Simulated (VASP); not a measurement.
# SrSbPt (Cm) in VASP: further runs

The runs below take SrSbPt through single point, with PBEsol.

Program: VASP 6.6.1. These are calculated values, not measurements. Logs are shortened: lines on timing, memory, paths and dates and some standing lists are left out, and cuts for length are marked.

**1. The cell of the first run**

Symmetry: Cm, No. 8, monoclinic system. Conventional cell: a = 7.783 Å, b = 4.580 Å, c = 4.419 Å, α = 90.00°, β = 95.44°, γ = 90.00°. Sr (site symmetry m) is surrounded by 4 Pt at 3.15 to 3.50 Å and 5 Sb at 3.18 to 3.45 Å. Sb (site symmetry m) is surrounded by 1 Pt at 2.11 Å. Pt (site symmetry m) is surrounded by 1 Sb at 2.11 Å.

The cell comes from a database or a generator and needn't be the stable form of this composition.

**2. Single point, PBEsol (strained and moved within a subgroup)**

INCAR

```
SYSTEM = SrSbPt
ALGO     = Normal         ! electronic algorithm
EDIFF    = 1E-6           ! SCF threshold, eV
ENCUT    = 520            ! plane-wave cutoff, eV
GGA      = PS             ! functional
ISIF     = 2              ! what is computed and relaxed
ISMEAR   = 0              ! smearing method
LASPH    = .TRUE.         ! aspherical terms in the spheres
LCHARG   = .FALSE.        ! write CHGCAR
LREAL    = .FALSE.        ! projectors in reciprocal space
LWAVE    = .FALSE.        ! write WAVECAR
NBANDS   = 20             ! bands
NELM     = 100            ! most SCF steps
PREC     = Accurate       ! precision mode
SIGMA    = 0.1            ! smearing width, eV
```

KPOINTS

```
k-points
0
G
  10 10 8
  0 0 0
```

POSCAR

```
SrSbPt
1.0
    4.5115456732     -0.0397983439      0.1802869486
   -2.2902392135      3.9668262700     -0.0000156553
    0.1855992212      0.1071371504      4.4137814792
Sr Sb Pt
1 1 1
Direct
   -0.0225526523     -0.0112763262     -0.0425837450
    0.7399860120      0.3699930010      0.5219373612
    0.2825666404      0.6412833252      0.5206463838
```

Potentials or basis: VASP PAW PBE potentials, release 64 (Sr_sv, Sb, Pt).

The run is started by

```console
$ cat potpaw_PBE.64/Sr_sv/POTCAR potpaw_PBE.64/Sb/POTCAR potpaw_PBE.64/Pt/POTCAR > POTCAR
$ mpirun -np 1 vasp_std > vasp.out
```

OUTCAR:

```text
SYSTEM = SrSbPt
   EDIFF = 1E-6
   ENCUT = 520
   GGA = PS
   ISIF = 2
   ISMEAR = 0
   LASPH = .TRUE.
   LREAL = .FALSE.
   NELM = 100
   PREC = Accurate

 ion  position               nearest neighbor table
   1  0.977  0.989  0.957-   3 3.15   3 3.15   2 3.18   2 3.18   2 3.38   2 3.45   2 3.45   3 3.47
                             3 3.50   3 3.66   3 3.66   2 4.05
   2  0.740  0.370  0.522-   3 2.11   3 2.90   3 2.90   1 3.18   1 3.18   1 3.38   1 3.45   1 3.45
                             1 4.05
   3  0.283  0.641  0.521-   2 2.11   2 2.90   2 2.90   1 3.15   1 3.15   1 3.47   1 3.50   1 3.66
                             1 3.66

  LATTYP: Found a base centered monoclinic cell.
 ALAT       =     7.7827921670
 B/A-ratio  =     0.5885409543
 C/A-ratio  =     0.5677886325
 COS(beta)  =    -0.0947168861

  Lattice vectors:

 A1 = (  -4.5115456732,   0.0397983439,  -0.1802869486)
 A2 = (  -2.2213064597,  -3.9270279261,  -0.1802712933)
 A3 = (   0.1855992212,   0.1071371504,   4.4137814792)

Analysis of symmetry for initial positions (statically):
=====================================================================
 Subroutine PRICEL returns:
 Original cell was already a primitive cell.

 Routine SETGRP: Setting up the symmetry group for a
 base centered monoclinic supercell.

 Subroutine GETGRP returns: Found  2 space group operations
 (whereof  2 operations were pure point group operations)
 out of a pool of  4 trial point group operations.

The static configuration has the point symmetry C_1h.

Analysis of symmetry for dynamics (positions and initial velocities):
=====================================================================
 Subroutine PRICEL returns:
 Original cell was already a primitive cell.

 Routine SETGRP: Setting up the symmetry group for a
 base centered monoclinic supercell.

 Subroutine GETGRP returns: Found  2 space group operations
 (whereof  2 operations were pure point group operations)
 out of a pool of  4 trial point group operations.

The dynamic configuration has the point symmetry C_1h.

 Subroutine INISYM returns: Found  2 space group operations
 (whereof  2 operations are pure point group operations),
 and found     1 'primitive' translations

----------------------------------------------------------------------------------------

                                     Primitive cell

  volume of cell :      78.4120

  direct lattice vectors                    reciprocal lattice vectors
     4.511545673 -0.039798344  0.180286949     0.223291014  0.128916571 -0.012518606
    -2.290239214  3.966826270 -0.000015655     0.002486565  0.253526286 -0.006258486
     0.185599221  0.107137150  4.413781479    -0.009120618 -0.005264875  0.227074414

  length of vectors
     4.515321877  4.580491929  4.418980922     0.258137705  0.253615711  0.227318486

  position of ions in fractional coordinates (direct lattice)
     0.977447348  0.988723674  0.957416255
     0.739986012  0.369993001  0.521937361
     0.282566640  0.641283325  0.520646384

  ion indices of the primitive-cell ions
   primitive index   ion index
                 1           1
                 2           2
                 3           3

----------------------------------------------------------------------------------------

 KPOINTS: k-points

Automatic generation of k-mesh.
 Grid dimensions read from file:
 generate k-points for:   10   10    8

 Generating k-lattice:

  Cartesian coordinates                     Fractional coordinates (reciprocal lattice)
     0.022329101  0.012891657 -0.001251861     0.100000000 -0.000000000 -0.000000000
     0.000248656  0.025352629 -0.000625849     0.000000000  0.100000000 -0.000000000
    -0.001140077 -0.000658109  0.028384302     0.000000000  0.000000000  0.125000000

  Length of vectors
     0.025813770  0.025361571  0.028414811

  Shift w.r.t. Gamma in fractional coordinates (k-lattice)
     0.000000000  0.000000000  0.000000000

 Subroutine IBZKPT returns following result:
 ===========================================

 Found    227 irreducible k-points:

 Following reciprocal coordinates:
            Coordinates               Weight
  0.000000  0.000000  0.000000      1.000000
  0.100000  0.000000  0.000000      2.000000
  0.200000  0.000000  0.000000      2.000000
  0.300000  0.000000  0.000000      2.000000
  0.400000 -0.000000  0.000000      2.000000
  0.500000 -0.000000  0.000000      1.000000
[... 16 lines left out ...]
  0.000000  0.400000 -0.000000      4.000000
  0.100000  0.400000 -0.000000      4.000000
 [... further k-points ...]
   k-points           NKPTS =    227   k-points in BZ     NKDIM =    227   number of bands    NBANDS=     20
   number of dos      NEDOS =    301   number of ions     NIONS =      3
   total plane-waves  NPLWV =  46656
   dimension x,y,z NGX =    36 NGY =   36 NGZ =   36
   dimension x,y,z NGXF=    72 NGYF=   72 NGZF=   72
   ions per type =               1   1   1
   NGX,Y,Z   is equivalent  to a cutoff of  13.25, 13.07, 13.54 a.u.
   NGXF,Y,Z  is equivalent  to a cutoff of  26.51, 26.13, 27.09 a.u.
 SYSTEM =  SrSbPt
   PREC   = accura    normal or accurate (medium, high low for compatibility)
   ISTART =      0    job   : 0-new  1-cont  2-samecut
   ICHARG =      2    charge: 1-file 2-atom 10-const
   ISPIN  =      1    spin polarized calculation?
   LNONCOLLINEAR =      F non collinear calculations
   LSORBIT =      F    spin-orbit coupling
   LASPH  =      T    aspherical Exc in radial PAW
   ENCUT  =  520.0 eV  38.22 Ry    6.18 a.u.   8.40  8.52  8.22*2*pi/ulx,y,z
   NELM   =    100;   NELMIN=  2; NELMDL= -5     # of ELM steps
   EDIFF  = 0.1E-05   stopping-criterion for ELM
   LREAL  =      F    real-space projection
   EDIFFG = 0.1E-04   stopping-criterion for IOM
   NSW    =      0    number of steps for IOM
   IBRION =     -1    ionic relax: 0-MD 1-quasi-New 2-CG
   NFREE  =      0    steps in history (QN), initial steepest desc. (CG)
   ISIF   =      2    stress and relaxation
   ISYM   =      2    0-nonsym 1-usesym 2-fastsym
   POTIM  = 0.5000    time-step for ionic-motion
   TEBEG  =    0.0;   TEEND  =   0.0 temperature during run
   PSTRESS=    0.0 pullay stress
   NELECT =      25.0000    total number of electrons
   NUPDOWN=      -1.0000    fix difference up-down
   EMIN   =  10.00;   EMAX   =-10.00  energy-range for DOS
   EFERMI =   0.00;   METHOD = LEGACY
   ISMEAR =     0;   SIGMA  =   0.10  broadening in eV -4-tet -1-fermi 0-gaus
   EFERMI_NEDOS =   21; number of points for ismear=-14 and -15
   IALGO  =     38    algorithm
   IMIX   =      4    mixing-type and parameters
     AMIX     =   0.40;   BMIX     =  1.00
     AMIX_MAG =   1.60;   BMIX_MAG =  1.00
  volume/ion in A,a.u.               =      26.14       176.38
  Fermi-wavevector in a.u.,A,eV,Ry     =   1.118392  2.113454 17.018164  1.250800
  Thomas-Fermi vector in A             =   2.255022
   LORBIT       =      0    0 simple, 1 ext, 2 COOP (PROOUT), +10 PAW based schemes
   GGA     = PS    functional components
   LHFCALC =     F    Hartree Fock is set to
   AEXX    =    0.0000 exact exchange contribution
   IVDW    =     0    specifies the selected vdW correction
   LEPSILON=     F    determine dielectric tensor
   LRPA    =     F    only Hartree local field effects (RPA)
 non-spin polarized calculation
 Gauss-broadening in eV      SIGMA  =   0.10
  energy-cutoff  :      520.00
  volume of cell :       78.41
 maximum number of plane-waves:      2144
 NGX is ok and might be reduce to    36
   NGX = 17   NGY = 17   NGZ = 17

 number of electron      25.0000001 magnetization

 Free energy of the ion-electron system (eV)
  ---------------------------------------------------
  ext. energy  EPLUGINS =         0.00000000
  ---------------------------------------------------
  free energy    TOTEN  =       -13.77704984 eV

  energy without entropy =      -13.76816395  energy(sigma->0) =      -13.77260690

 E-fermi :   5.7136     XC(G=0): -10.1265

 val. band max:        5.7107286345   @ k =   0.1000   0.0000   0.3750
 cond. band min:       5.7147429237   @ k =   0.2000   0.5000   0.1250
 fundamental gap:      0.0040142892
 Fermi energy:         5.7136448038

 k-point     1 :       0.0000    0.0000    0.0000
  band No.  band energies     occupation
      1     -29.2089      2.00000
      2     -11.2958      2.00000
      3     -11.2890      2.00000
      4     -11.2582      2.00000
      5      -5.1358      2.00000
      6       0.8399      2.00000
[... 12 lines left out ...]
     19      11.3789      0.00000
     20      11.7249      0.00000

 k-point     2 :       0.1000    0.0000    0.0000
  band No.  band energies     occupation
      1     -29.2083      2.00000
      2     -11.2977      2.00000
      3     -11.2917      2.00000
      4     -11.2682      2.00000
      5      -5.0425      2.00000
      6       0.9334      2.00000
[... 12 lines left out ...]
     19      11.3077      0.00000
     20      11.4821      0.00000

 k-point     3 :       0.2000    0.0000    0.0000
  band No.  band energies     occupation
      1     -29.2069      2.00000
      2     -11.3167      2.00000
      3     -11.2986      2.00000
      4     -11.2795      2.00000
      5      -4.7844      2.00000
      6       0.8353      2.00000
[... 12 lines left out ...]
     19      11.0626      0.00000
     20      11.7538      0.00000

 k-point     4 :       0.3000    0.0000    0.0000
  band No.  band energies     occupation
      1     -29.2051      2.00000
      2     -11.3536      2.00000
      3     -11.3072      2.00000
      4     -11.2784      2.00000
      5      -4.4288      2.00000
      6       0.5870      2.00000
[... 12 lines left out ...]
     19      10.8772      0.00000
     20      12.5116      0.00000

 k-point     5 :       0.4000   -0.0000    0.0000
  band No.  band energies     occupation
      1     -29.2036      2.00000
      2     -11.3841      2.00000
      3     -11.3140      2.00000
      4     -11.2756      2.00000
      5      -4.0990      2.00000
      6       0.3828      2.00000
[... 12 lines left out ...]
     19      10.9637      0.00000
     20      12.6870      0.00000

 k-point     6 :       0.5000   -0.0000    0.0000
  band No.  band energies     occupation
      1     -29.2031      2.00000
      2     -11.3956      2.00000
      3     -11.3167      2.00000
      4     -11.2744      2.00000
      5      -3.9591      2.00000
      6       0.3023      2.00000
[... 12 lines left out ...]
     19      10.9770      0.00000
     20      12.3258      0.00000

 k-point     7 :       0.0000    0.1000    0.0000
  band No.  band energies     occupation
      1     -29.2083      2.00000
      2     -11.3060      2.00000
      3     -11.2912      2.00000
      4     -11.2619      2.00000
      5      -5.0542      2.00000
      6       0.7981      2.00000
[... 12 lines left out ...]
     19      11.5699      0.00000
     20      11.8333      0.00000
[... 277 lines left out ...]
 k-point    20 :       0.2000    0.3000    0.0000
  band No.  band energies     occupation
      1     -29.2032      2.00000
      2     -11.4042      2.00000
      3     -11.3234      2.00000
      4     -11.2700      2.00000
      5      -4.1080      2.00000
      6       0.5625      2.00000
[... 12 lines left out ...]
     19      12.1360      0.00000
     20      12.8003      0.00000

 k-point    21 :       0.3000    0.3000   -0.0000
  band No.  band energies     occupation
      1     -29.2026      2.00000
      2     -11.3932      2.00000
      3     -11.3497      2.00000
      4     -11.2690      2.00000
      5      -3.9696      2.00000
      6       0.5137      2.00000
[... 12 lines left out ...]
     19      12.6366      0.00000
     20      13.0471      0.00000

 k-point    22 :      -0.2000    0.3000    0.0000
  band No.  band energies     occupation
      1     -29.2058      2.00000
      2     -11.3759      2.00000
      3     -11.2887      2.00000
      4     -11.2698      2.00000
      5      -4.6573      2.00000
      6       0.4830      2.00000
[... 12 lines left out ...]
     19      11.6301      0.00000
     20      12.4832      0.00000

 k-point    23 :       0.0000    0.4000   -0.0000
  band No.  band energies     occupation
      1     -29.2038      2.00000
      2     -11.4264      2.00000
      3     -11.2940      2.00000
      4     -11.2679      2.00000
      5      -4.2669      2.00000
      6       0.5086      2.00000
[... 12 lines left out ...]
     19      11.2744      0.00000
     20      12.3788      0.00000

 k-point    24 :       0.1000    0.4000   -0.0000
  band No.  band energies     occupation
      1     -29.2033      2.00000
      2     -11.4299      2.00000
      3     -11.3036      2.00000
      4     -11.2678      2.00000
      5      -4.1460      2.00000
      6       0.5439      2.00000
[... 12 lines left out ...]
     19      11.6639      0.00000
     20      12.3625      0.00000

 [... further k-points ...]
[... 5 lines left out ...]
  --------------------------------------------------------------------------------------
  -------------------------------------------------------------------------------------
  Total       16.4815661      5.2942558      1.2646637      9.6885724      0.3903175      0.6760539
  in kB      336.7644612    108.1764440     25.8406147    197.9646131      7.9752767     13.8136697
  external PRESSURE =     156.9271733 kB  Pullay stress =       0.0000000 kB

 VOLUME and BASIS-vectors are now :
 -----------------------------------------------------------------------------
  energy-cutoff  :      520.00
  volume of cell :       78.41
      direct lattice vectors                 reciprocal lattice vectors
     4.511545673 -0.039798344  0.180286949     0.223291014  0.128916571 -0.012518606
    -2.290239214  3.966826270 -0.000015655     0.002486565  0.253526286 -0.006258486
     0.185599221  0.107137150  4.413781479    -0.009120618 -0.005264875  0.227074414

 POSITION                                       TOTAL-FORCE (eV/Angst)
 -----------------------------------------------------------------------------------
      2.32308      3.98577      4.40203         0.280298      0.161827      0.968094
      2.58798      1.49417      2.43712       -10.661976     -6.155717     -1.167209
     -0.09725      2.58839      2.34895        10.381678      5.993890      0.199114
 -----------------------------------------------------------------------------------
    total drift:                                0.000654      0.000473     -0.000591

  FREE ENERGIE OF THE ION-ELECTRON SYSTEM (eV)
  ---------------------------------------------------
  free  energy   TOTEN  =       -13.7770498444 eV

  energy  without entropy=      -13.7681639457  energy(sigma->0) =      -13.77260690
```

Wall time 3.7 min (1 thread of AMD EPYC 9R14 (Zen 4), shared host); peak memory 0.5 GiB.

Results:

| Item | Value |
| --- | --- |
| Free energy | -13.7770 eV |
| Pressure | 15.7 GPa |
| Largest force | 12.367 eV/Å |
| Band gap on the k mesh | none (metal or under the smearing width) |

Forces in eV/Å, atoms in the order of the input:
```
Sr    0.280   0.162   0.968
Sb  -10.662  -6.156  -1.167
Pt   10.382   5.994   0.199
```

Stress tensor (GPa, compression positive):
```
33.68 19.80  1.38
19.80 10.82  0.80
 1.38  0.80  2.58
```

Levels at points of the mesh, in eV from the Fermi level:
```
           k point  band 11  band 12  band 13  band 14  band 15  band 16
(0.00, 0.00, 0.00)    -0.74     0.27     1.00     1.39     2.68     4.00
(0.50, 0.00, 0.00)    -2.60    -1.54     1.23     1.53     3.15     4.54
(0.00, 0.50, 0.00)    -2.55    -0.19     0.19     1.54     3.68     4.65
(0.00, 0.00, 0.50)    -2.14     0.77     2.20     2.24     3.19     4.01
(0.50, 0.00, 0.50)    -2.09    -2.01    -0.40     0.54     3.60     5.11
(0.00, 0.50, 0.50)    -2.07    -0.94    -0.70     0.66     3.15     4.93
```

Caveat: so large a pressure means that the cell lies far from this level's equilibrium, or that cutoff or potentials fall short; the potentials were made for another functional, which shifts forces and pressure. Spin-orbit coupling is left out, which matters for the levels of Pt, Sb.

[end of part 1 of 2]
